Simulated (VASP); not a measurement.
# YSb (Fm-3m) in VASP: single point with PBEsol

Aim: the single point of YSb with PBEsol.

Program: VASP 6.6.1. These are calculated values, not measurements. Logs are shortened: lines on timing, memory, paths and dates and some standing lists are left out, and cuts for length are marked.

## 1. The cell of the first run

It takes space group Fm-3m (No. 225, cubic). Conventional cell: a = 6.190 Å, b = 6.190 Å, c = 6.190 Å, α = 90.00°, β = 90.00°, γ = 90.00°. Within 4.1 Å of Y (site symmetry m-3m) lie 6 Sb at 3.10 Å. Sb (site symmetry m-3m) has 6 Y at 3.10 Å within 4.1 Å.

## 2. Single point, PBEsol

The input, INCAR:

```
PREC = Accurate
ENCUT = 520
EDIFF = 1E-6
ISMEAR = -1
SIGMA = 0.1
LREAL = F
LASPH = T
NELM = 100
ALGO = Normal
ISIF = 2
LWAVE = F
LCHARG = F
GGA = PS
NBANDS = 15
```

The input, KPOINTS:

```
regular mesh
0
Gamma
  8 8 8
```

The input, POSCAR:

```
YSb
1.0
    4.3769910000      0.0000000000      0.0000000000
    2.1884955000      3.7905853981      0.0000000000
    2.1884955000      1.2635284660      3.5737981863
Y Sb
1 1
Direct
    0.5000000000      0.5000000000      0.5000000000
    0.0000000000      0.0000000000      0.0000000000
```

Potentials or basis: VASP PAW PBE potentials, release 64 (Y_sv, Sb).

Command:

```console
$ cat potpaw_PBE.64/Y_sv/POTCAR potpaw_PBE.64/Sb/POTCAR > POTCAR
$ mpirun -np 1 vasp_std > vasp.out
```

OUTCAR:

```text
PREC = Accurate
   ENCUT = 520
   EDIFF = 1E-6
   ISMEAR = -1
   LREAL = F
   LASPH = T
   NELM = 100
   ISIF = 2
   GGA = PS

 ion  position               nearest neighbor table
   1  0.500  0.500  0.500-   2 3.10   2 3.10   2 3.10   2 3.10   2 3.10   2 3.10
   2  0.000  0.000  0.000-   1 3.10   1 3.10   1 3.10   1 3.10   1 3.10   1 3.10

  LATTYP: Found a face centered cubic cell.
 ALAT       =     6.1900000345

  Lattice vectors:

 A1 = (   4.3769910000,   0.0000000000,   0.0000000000)
 A2 = (   2.1884955000,   3.7905853981,   0.0000000000)
 A3 = (   2.1884955000,   1.2635284660,   3.5737981863)

Analysis of symmetry for initial positions (statically):
=====================================================================
 Subroutine PRICEL returns:
 Original cell was already a primitive cell.

 Routine SETGRP: Setting up the symmetry group for a
 face centered cubic supercell.

 Subroutine GETGRP returns: Found 48 space group operations
 (whereof 48 operations were pure point group operations)
 out of a pool of 48 trial point group operations.

The static configuration has the point symmetry O_h .

Analysis of symmetry for dynamics (positions and initial velocities):
=====================================================================
 Subroutine PRICEL returns:
 Original cell was already a primitive cell.

 Routine SETGRP: Setting up the symmetry group for a
 face centered cubic supercell.

 Subroutine GETGRP returns: Found 48 space group operations
 (whereof 48 operations were pure point group operations)
 out of a pool of 48 trial point group operations.

The dynamic configuration has the point symmetry O_h .

 Subroutine INISYM returns: Found 48 space group operations
 (whereof 48 operations are pure point group operations),
 and found     1 'primitive' translations

----------------------------------------------------------------------------------------

                                     Primitive cell

  volume of cell :      59.2942

  direct lattice vectors                    reciprocal lattice vectors
     4.376991000  0.000000000  0.000000000     0.228467456 -0.131905747 -0.093271448
     2.188495500  3.790585398  0.000000000     0.000000000  0.263811495 -0.093271448
     2.188495500  1.263528466  3.573798186     0.000000000  0.000000000  0.279814345

  length of vectors
     4.376991000  4.376991000  4.376991000     0.279814345  0.279814345  0.279814345

  position of ions in fractional coordinates (direct lattice)
     0.500000000  0.500000000  0.500000000
     0.000000000  0.000000000  0.000000000

  ion indices of the primitive-cell ions
   primitive index   ion index
                 1           1
                 2           2

----------------------------------------------------------------------------------------

 KPOINTS: regular mesh

Automatic generation of k-mesh.
 Grid dimensions read from file:
 generate k-points for:    8    8    8

 Generating k-lattice:

  Cartesian coordinates                     Fractional coordinates (reciprocal lattice)
     0.028558432 -0.016488218 -0.011658931     0.125000000  0.000000000 -0.000000000
     0.000000000  0.032976437 -0.011658931     0.000000000  0.125000000 -0.000000000
     0.000000000  0.000000000  0.034976793     0.000000000  0.000000000  0.125000000

  Length of vectors
     0.034976793  0.034976793  0.034976793

  Shift w.r.t. Gamma in fractional coordinates (k-lattice)
     0.000000000  0.000000000  0.000000000

 Subroutine IBZKPT returns following result:
 ===========================================

 Found     29 irreducible k-points:

 Following reciprocal coordinates:
            Coordinates               Weight
  0.000000  0.000000  0.000000      1.000000
  0.125000  0.000000 -0.000000      8.000000
  0.250000  0.000000 -0.000000      8.000000
  0.375000 -0.000000  0.000000      8.000000
  0.500000  0.000000 -0.000000      4.000000
  0.125000  0.125000  0.000000      6.000000
[... 16 lines left out ...]
  0.500000  0.250000  0.125000     48.000000
 -0.375000  0.250000  0.125000     24.000000
 [... further k-points ...]
   k-points           NKPTS =     29   k-points in BZ     NKDIM =     29   number of bands    NBANDS=     15
   number of dos      NEDOS =    301   number of ions     NIONS =      2
   total plane-waves  NPLWV =  46656
   dimension x,y,z NGX =    36 NGY =   36 NGZ =   36
   dimension x,y,z NGXF=    72 NGYF=   72 NGZF=   72
   ions per type =               1   1
   NGX,Y,Z   is equivalent  to a cutoff of  13.67, 13.67, 13.67 a.u.
   NGXF,Y,Z  is equivalent  to a cutoff of  27.35, 27.35, 27.35 a.u.
 SYSTEM =  unknown system
   PREC   = accura    normal or accurate (medium, high low for compatibility)
   ISTART =      0    job   : 0-new  1-cont  2-samecut
   ICHARG =      2    charge: 1-file 2-atom 10-const
   ISPIN  =      1    spin polarized calculation?
   LNONCOLLINEAR =      F non collinear calculations
   LSORBIT =      F    spin-orbit coupling
   LASPH  =      T    aspherical Exc in radial PAW
   ENCUT  =  520.0 eV  38.22 Ry    6.18 a.u.   8.14  8.14  8.14*2*pi/ulx,y,z
   NELM   =    100;   NELMIN=  2; NELMDL= -5     # of ELM steps
   EDIFF  = 0.1E-05   stopping-criterion for ELM
   LREAL  =      F    real-space projection
   EDIFFG = 0.1E-04   stopping-criterion for IOM
   NSW    =      0    number of steps for IOM
   IBRION =     -1    ionic relax: 0-MD 1-quasi-New 2-CG
   NFREE  =      0    steps in history (QN), initial steepest desc. (CG)
   ISIF   =      2    stress and relaxation
   ISYM   =      2    0-nonsym 1-usesym 2-fastsym
   POTIM  = 0.5000    time-step for ionic-motion
   TEBEG  =    0.0;   TEEND  =   0.0 temperature during run
   PSTRESS=    0.0 pullay stress
   NELECT =      16.0000    total number of electrons
   NUPDOWN=      -1.0000    fix difference up-down
   EMIN   =  10.00;   EMAX   =-10.00  energy-range for DOS
   EFERMI =   0.00;   METHOD = LEGACY
   ISMEAR =    -1;   SIGMA  =   0.10  broadening in eV -4-tet -1-fermi 0-gaus
   EFERMI_NEDOS =   21; number of points for ismear=-14 and -15
   IALGO  =     38    algorithm
   IMIX   =      4    mixing-type and parameters
     AMIX     =   0.40;   BMIX     =  1.00
     AMIX_MAG =   1.60;   BMIX_MAG =  1.00
  volume/ion in A,a.u.               =      29.65       200.07
  Fermi-wavevector in a.u.,A,eV,Ry     =   1.057899  1.999139 15.226962  1.119150
  Thomas-Fermi vector in A             =   2.193189
   LORBIT       =      0    0 simple, 1 ext, 2 COOP (PROOUT), +10 PAW based schemes
   GGA     = PS    functional components
   LHFCALC =     F    Hartree Fock is set to
   AEXX    =    0.0000 exact exchange contribution
   IVDW    =     0    specifies the selected vdW correction
   LEPSILON=     F    determine dielectric tensor
   LRPA    =     F    only Hartree local field effects (RPA)
 non-spin polarized calculation
  energy-cutoff  :      520.00
  volume of cell :       59.29
 maximum number of plane-waves:      1639
 NGX is ok and might be reduce to    36
   NGX = 17   NGY = 17   NGZ = 17

 number of electron      15.9999999 magnetization

 Free energy of the ion-electron system (eV)
  ---------------------------------------------------
  ext. energy  EPLUGINS =         0.00000000
  ---------------------------------------------------
  free energy    TOTEN  =       -13.76983100 eV

  energy without entropy =      -13.75894727  energy(sigma->0) =      -13.76438914

 E-fermi :   4.9921     XC(G=0):  -9.7914

 val. band max:        4.9662822398   @ k =   0.1250   0.1250   0.0000
 cond. band min:       5.1492057332   @ k =   0.2500   0.2500   0.0000
 fundamental gap:      0.1829234933
 Fermi energy:         4.9921228321

 k-point     1 :       0.0000    0.0000    0.0000
  band No.  band energies     occupation
      1     -37.8018      2.00000
      2     -17.7830      2.00000
      3     -17.7830      2.00000
      4     -17.7830      2.00000
      5      -4.8630      2.00000
      6       5.7409      0.00112
      7       5.7409      0.00112
      8       5.7409      0.00112
      9       6.0636      0.00004
     10       6.0636      0.00004
     11       6.0636      0.00004
     12       6.6841      0.00000
     13       6.6841      0.00000
     14       8.8477      0.00000
     15      11.4788      0.00000

 k-point     2 :       0.1250    0.0000   -0.0000
  band No.  band energies     occupation
      1     -37.8011      2.00000
      2     -17.7982      2.00000
      3     -17.7836      2.00000
      4     -17.7836      2.00000
      5      -4.7001      2.00000
      6       4.3424      1.99699
      7       4.8485      1.61571
      8       4.8485      1.61571
      9       6.3198      0.00000
     10       6.3198      0.00000
     11       6.5404      0.00000
     12       7.7460      0.00000
     13       7.7460      0.00000
     14       9.8362      0.00000
     15      11.9344      0.00000

 k-point     3 :       0.2500    0.0000   -0.0000
  band No.  band energies     occupation
      1     -37.7993      2.00000
      2     -17.8346      2.00000
      3     -17.7853      2.00000
      4     -17.7853      2.00000
      5      -4.2552      2.00000
      6       2.6621      2.00000
      7       3.9611      1.99993
      8       3.9611      1.99993
      9       6.7882      0.00000
     10       6.8120      0.00000
     11       6.8120      0.00000
     12       9.3296      0.00000
     13       9.3296      0.00000
     14      10.7757      0.00000
     15      12.6568      0.00000

 k-point     4 :       0.3750   -0.0000    0.0000
  band No.  band energies     occupation
      1     -37.7976      2.00000
      2     -17.8705      2.00000
      3     -17.7869      2.00000
      4     -17.7869      2.00000
      5      -3.6921      2.00000
      6       1.3341      2.00000
      7       3.4048      2.00000
      8       3.4048      2.00000
      9       7.2870      0.00000
     10       7.4768      0.00000
     11       7.4768      0.00000
     12       9.5309      0.00000
     13      10.7368      0.00000
     14      10.7368      0.00000
     15      12.2829      0.00000
[... 307 lines left out ...]
 k-point    22 :       0.3750    0.2500    0.1250
  band No.  band energies     occupation
      1     -37.7979      2.00000
      2     -17.8396      2.00000
      3     -17.8055      2.00000
      4     -17.7898      2.00000
      5      -3.9979      2.00000
      6       2.1795      2.00000
      7       3.6977      2.00000
      8       3.7757      1.99999
      9       6.1700      0.00002
     10       7.4491      0.00000
     11       8.0163      0.00000
     12       8.1522      0.00000
     13       9.7826      0.00000
     14      11.2676      0.00000
     15      12.5970      0.00000

 k-point    23 :       0.5000    0.2500    0.1250
  band No.  band energies     occupation
      1     -37.7965      2.00000
      2     -17.8592      2.00000
      3     -17.8132      2.00000
      4     -17.7940      2.00000
      5      -3.6176      2.00000
      6       1.6115      2.00000
      7       3.0832      2.00000
      8       3.4389      2.00000
      9       6.6868      0.00000
     10       7.8829      0.00000
     11       8.0076      0.00000
     12       8.7967      0.00000
     13       9.6836      0.00000
     14      11.3153      0.00000
     15      12.2459      0.00000

 k-point    24 :      -0.3750    0.2500    0.1250
  band No.  band energies     occupation
      1     -37.7959      2.00000
      2     -17.8681      2.00000
      3     -17.8143      2.00000
      4     -17.7971      2.00000
      5      -3.4380      2.00000
      6       1.3628      2.00000
      7       2.8683      2.00000
      8       3.3151      2.00000
      9       7.2995      0.00000
     10       7.3597      0.00000
     11       8.1366      0.00000
     12       9.4052      0.00000
     13       9.5721      0.00000
     14      10.6171      0.00000
     15      13.0427      0.00000

 [... further k-points ...]

------------------------ aborting loop because EDIFF is reached ----------------------------------------

  FORCE on cell =-STRESS in cart. coord.  units (eV):
  Direction    XX          YY          ZZ          XY          YZ          ZX
  --------------------------------------------------------------------------------------
  -------------------------------------------------------------------------------------
  Total       -0.7734127     -0.7734127     -0.7734127      0.0000000      0.0000000      0.0000000
  in kB      -20.8982496    -20.8982496    -20.8982496      0.0000000      0.0000000      0.0000000
  external PRESSURE =     -20.8982496 kB  Pullay stress =       0.0000000 kB

 VOLUME and BASIS-vectors are now :
 -----------------------------------------------------------------------------
  energy-cutoff  :      520.00
  volume of cell :       59.29
      direct lattice vectors                 reciprocal lattice vectors
     4.376991000  0.000000000  0.000000000     0.228467456 -0.131905747 -0.093271448
     2.188495500  3.790585398  0.000000000     0.000000000  0.263811495 -0.093271448
     2.188495500  1.263528466  3.573798186     0.000000000  0.000000000  0.279814345

 POSITION                                       TOTAL-FORCE (eV/Angst)
 -----------------------------------------------------------------------------------
      4.37699      2.52706      1.78690        -0.000000     -0.000000      0.000000
      0.00000      0.00000      0.00000         0.000000      0.000000      0.000000
 -----------------------------------------------------------------------------------
    total drift:                                0.000000      0.000000      0.000000

  FREE ENERGIE OF THE ION-ELECTRON SYSTEM (eV)
  ---------------------------------------------------
  free  energy   TOTEN  =       -13.7698310025 eV

  energy  without entropy=      -13.7589472734  energy(sigma->0) =      -13.76438914
```

Run time: 59 s. Hardware: 1 thread of Intel Xeon 8259CL, shared host; peak memory 0.23 GiB.

What came out:

| Item | Value |
| --- | --- |
| Free energy | -13.7698 eV |
| Pressure | -2.1 GPa |
| Band gap on the k mesh | zero (bands 8 and 9 overlap by 1.22 eV) |

Caveat: the PAW data sets were made with another functional, which shifts forces and pressure a little; spin-orbit coupling is left out, which moves the levels of the heavy elements.
